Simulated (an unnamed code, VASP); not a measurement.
# Cross-check of TaSeS between VASP and the unnamed code, part 2 of 2

One calculation is typed for both programs; each brings its own data sets. How far apart do they land? Of the first pair: The structure shown is the start of the unnamed-code relaxation below; VASP solves that cell, so the two are compared at the walk's first step.

VASP 6.6.1 and the unnamed code.

So far: The starting structure; the unnamed code: relaxation, PBE; VASP: single point, PBE, start cell, pair 1.

### Step 3. VASP: single point, PBE, start cell, pair 1 (continued)

Level of this step: PBE; plane waves and PAW (Ta_pv, Se, S) (VASP).

Numbers of over 12 decimals in the logs are rounded to 6 here.

From OUTCAR (step 3):

```text
ion  position               nearest neighbor table
   1  0.000  0.000  0.313-   3 2.53   3 2.53   3 2.53   2 2.66   2 2.66   2 2.66
   2  0.333  0.333  0.371-   1 2.66   1 2.66   1 2.66
   3  0.333  0.333  0.263-   1 2.53   1 2.53   1 2.53

  LATTYP: Found a hexagonal cell.
 ALAT       =     3.4838570400
 C/A-ratio  =     8.7108083517

 Subroutine GETGRP returns: Found  6 space group operations
 (whereof  6 operations were pure point group operations)

The static configuration has the point symmetry C_3v.

 Found     12 irreducible k-points:

   k-points           NKPTS =     12   k-points in BZ     NKDIM =     12   number of bands    NBANDS=     17

   dimension x,y,z NGX =    24 NGY =   24 NGZ =  200
   dimension x,y,z NGXF=    48 NGYF=   48 NGZF=  400

   ENCUT  =  400.0 eV  29.40 Ry    5.42 a.u.   5.68  5.68 49.49*2*pi/ulx,y,z

   NELECT =      23.0000    total number of electrons

 k-points in reciprocal lattice and weights: Automatic mesh
   0.00000000  0.00000000  0.00000000       0.012
   0.11111111  0.00000000  0.00000000       0.074
   0.22222222  0.00000000  0.00000000       0.074
   0.33333333  0.00000000  0.00000000       0.074
   0.44444444  0.00000000  0.00000000       0.074
   0.22222222  0.11111111  0.00000000       0.074
   0.33333333  0.11111111  0.00000000       0.148
   0.44444444  0.11111111  0.00000000       0.148
  -0.44444444  0.11111111  0.00000000       0.074
   0.44444444  0.22222222  0.00000000       0.074
  -0.44444444  0.22222222  0.00000000       0.148
  -0.33333333  0.33333333  0.00000000       0.025

 dipolmoment           0.000000      0.000000     -0.015658 electrons x Angstroem

 average (electrostatic) potential at core
       1 -46.9876       2 -61.4647       3 -94.9363

 E-fermi :  -3.6629

 k-point     1 :       0.0000    0.0000    0.0000
  band No.  band energies     occupation
    ...
      7      -6.0728      2.00000
      8      -6.0728      2.00000
      9      -5.2023      2.00000
     10      -4.6426      2.00000
     11      -4.6426      2.00000
     12      -2.7524      0.00000
     13      -0.7061      0.00000
     14      -0.7061      0.00000
     15      -0.6127      0.00000
     16      -0.6127      0.00000
    ...

 k-point     2 :       0.1111    0.0000    0.0000
  band No.  band energies     occupation
    ...
      7      -6.5385      2.00000
      8      -6.0046      2.00000
      9      -5.5070      2.00000
     10      -4.8255      2.00000
     11      -4.7012      2.00000
     12      -2.9374      0.00000
     13      -0.9795      0.00000
     14      -0.7336      0.00000
     15      -0.7239      0.00000
     16      -0.4011      0.00000
    ...

 k-point     3 :       0.2222    0.0000    0.0000
  band No.  band energies     occupation
    ...
      7      -7.4187      2.00000
      8      -6.3259      2.00000
      9      -5.9800      2.00000
     10      -5.0307      2.00000
     11      -4.8871      2.00000
     12      -3.5005      0.07482
     13      -1.0929      0.00000
     14      -0.9112      0.00000
     15      -0.4989      0.00000
     16       0.2064      0.00000
    ...

  Total       -2.5886527     -2.5886533     -2.1519614      0.0000004      0.0000000     -0.0000000
  in kB      -13.0021230    -13.0021259    -10.8087372      0.0000022      0.0000000     -0.0000000
  external PRESSURE =     -12.2709954 kB  Pullay stress =       0.0000000 kB

  energy-cutoff  :      400.00
  volume of cell :      318.98
      direct lattice vectors                 reciprocal lattice vectors
     3.483857000  0.000000000  0.000000000     0.287038188 -0.165721509  0.000000000
     1.741928000  3.017109000  0.000000000     0.000000000  0.331443113  0.000000000
     0.000000000  0.000000000 30.347211000     0.000000000  0.000000000  0.032951957

 POSITION                                       TOTAL-FORCE (eV/Angst)
 -----------------------------------------------------------------------------------
      0.00000      0.00000      9.50736         0.000000     -0.000000     -0.090686
      1.74193      1.00570     11.25119         0.000000      0.000000     -0.607792
      1.74193      1.00570      7.97759        -0.000000      0.000000      0.698478
 -----------------------------------------------------------------------------------
    total drift:                                0.000293     -0.000001     -0.000162

  FREE ENERGIE OF THE ION-ELECTRON SYSTEM (eV)
  ---------------------------------------------------
  free  energy   TOTEN  =       -22.1726491334 eV

  energy  without entropy=      -22.1503019777  energy(sigma->0) =      -22.16147556

 vacuum level on the upper side and lower side of the slab         1.829         2.099

 total charge
# of ion       s       p       d       tot
------------------------------------------
    1        0.282   6.166   2.209   8.657
    2        1.471   2.335   0.044   3.851
    3        1.348   2.354   0.000   3.702
--------------------------------------------------
tot          3.101  10.855   2.253  16.210

[... 3 further parts left out ...]
```

This run has no spin polarisation. Its electron count is odd, so without a moment it is a metal by construction.

### Step 4. Comparison

Known differences besides the potentials themselves: the unnamed code cuts the interaction across the vacuum, VASP repeats the sheet with a dipole correction (LDIPOL); the data sets hold 35 valence electrons in the unnamed code (on its default PAW (the set named soft_2) files) and 23 in VASP; the cutoff is 420 eV in the unnamed code and 400 eV in VASP. Total energies have different zeros and are not compared.

Forces (eV/Å; atoms numbered as in POSCAR):

```csv
atom,"unnamed code x, y, z","VASP x, y, z"
Ta1,"0.000, 0.000, -0.077","0.000, 0.000, -0.091"
Se2,"0.000, 0.000, -0.630","0.000, 0.000, -0.608"
S3,"0.000, 0.000, 0.707","0.000, 0.000, 0.698"
```

The forces differ by 9.1 meV/Å r.m.s., which is 2.9 % of the r.m.s. force of 0.310 eV/Å (both taken over all components). Where the cell holds vacuum, a pressure given here is an average over it and none of the material.

### Step 5. The unnamed code: relaxation, PBE

This run makes the geometry at which the two programs are then compared.

The structure compared here is the end of the unnamed-code relaxation.

This is the run of step 2 again, met here at its other cell.

### Step 6. VASP: single point, PBE, relaxed cell, pair 2

The same cell, functional, mesh and smearing now go to VASP, with its own data sets.

Input file INCAR:

```
SYSTEM = TaSeS
PREC = Accurate
ENCUT = 400
EDIFF = 1E-06
NELM = 120
ISMEAR = -1
SIGMA = 0.05
LREAL = .FALSE.
ALGO = Normal
GGA = PE
NBANDS = 17
LASPH = .TRUE.
LORBIT = 11
LWAVE = .FALSE.
LCHARG = .FALSE.
ISIF = 2
LDIPOL = .TRUE.
IDIPOL = 3
DIPOL = 0.5 0.5 0.316
LVHAR = .TRUE.
GGA_COMPAT = .FALSE.
NELMDL = -8
```

Input file POSCAR:

```
TaSeS
1.0
    3.4081130857      0.0000000000      0.0000000000
    1.7040565429      2.9515125112      0.0000000000
    0.0000000000      0.0000000000     30.3472111521
Ta Se S
1 1 1
Direct
    0.0000000000      0.0000000000      0.3132343218
    0.3333333333      0.3333333333      0.3700265012
    0.3333333333      0.3333333333      0.2636514056
```

Input file KPOINTS:

```
Automatic mesh
0
Gamma
9 9 1
0 0 0
```

PAW data sets: Ta_pv, Se and S (PBE family, release 64).

Started as:

```
$ mpirun -np 1 vasp_std
```

The program printed:

```text
[... set-up lines as in an earlier step ...]
 entering main loop
       N       E                     dE             d eps       ncg     rms          rms(c)
DAV:   1     0.121738356115E+03    0.12174E+03   -0.89060E+03   512   0.780E+02
DAV:   2    -0.960242195580E+01   -0.13134E+03   -0.12753E+03   566   0.176E+02
DAV:   3    -0.234664103234E+02   -0.13864E+02   -0.13822E+02   605   0.591E+01
DAV:   4    -0.236533618935E+02   -0.18695E+00   -0.18649E+00   582   0.820E+00
[...]
DAV:  25    -0.222436814207E+02   -0.21712E-05   -0.42917E-08   362   0.666E-04    0.218E-04
DAV:  26    -0.222436831688E+02   -0.17481E-05   -0.33018E-08   365   0.474E-04    0.891E-05
DAV:  27    -0.222436840520E+02   -0.88326E-06   -0.14814E-08   320   0.319E-04
   1 F= -.22243684E+02 E0= -.22233023E+02  d E =-.213227E-01
```

From OUTCAR (step 6):

```text
  Total        0.0405105      0.0405105      0.0949127      0.0000000     -0.0000000     -0.0000000
  in kB        0.2126186      0.2126186      0.4981469      0.0000000     -0.0000000     -0.0000000
  external PRESSURE =       0.3077947 kB  Pullay stress =       0.0000000 kB

 POSITION                                       TOTAL-FORCE (eV/Angst)
 -----------------------------------------------------------------------------------
      0.00000      0.00000      9.50579        -0.000000     -0.000000     -0.020557
      1.70406      0.98384     11.22927         0.000000      0.000000      0.046659
      1.70406      0.98384      8.00108        -0.000000     -0.000000     -0.026101
 -----------------------------------------------------------------------------------
    total drift:                                0.000000      0.000000      0.000391

  FREE ENERGIE OF THE ION-ELECTRON SYSTEM (eV)
  ---------------------------------------------------
  free  energy   TOTEN  =       -22.2436840520 eV

  energy  without entropy=      -22.2223613683  energy(sigma->0) =      -22.23302271

[... 1 part as in an earlier step ...]

[... 2 further parts left out ...]
[key lines of the parts left out:]
E-fermi :  -3.5660
```

### Step 7. Comparison

What differs besides the data sets and the points named for the pairs above, as far as they apply: the data sets hold 35 valence electrons in the unnamed code (on its default PAW (the set named soft_2) files) and 23 in VASP. Total energies have different zeros and are not compared.

The largest component of a force difference here is 30 meV/Å. Where the cell holds vacuum, a pressure given here is an average over it and none of the material.

### Step 8. What came out

| Property | Result |
| --- | --- |
| r.m.s. force difference (single point, PBE, start cell, pair 1) | 2.9 % of the r.m.s. force |
| r.m.s. force difference (single point, PBE, relaxed cell, pair 2) | 12 meV/Å |

In words: The r.m.s. force difference is 12 meV/Å (single point, PBE, relaxed cell, pair 2), at about the 12 meV/Å picked in this series as the mark of a large difference. The data sets hold unlike numbers of valence electrons (35 in the unnamed code and 23 in VASP), so part of the differences may come from the potentials. What causes the difference of the single point, PBE, relaxed cell, pair 2 pair stays open here. How closely two codes agree says nothing of how well the functional describes the real material.

[Lines on the potential files, build, host, timing and source positions are cut from VASP's logs without a mark.]

[Logs are printed without paths, hosts, clocks, repeated set-up lines and the standing remarks that a program may print on its own settings, such as how far it seeks lower states.]

[Hosts, paths, dates, database ids (printed as entryN), source tags and the programs' standing remarks are cut or masked in the printed files.]

[VASP runs that did not converge can be left out without a line of their own.]
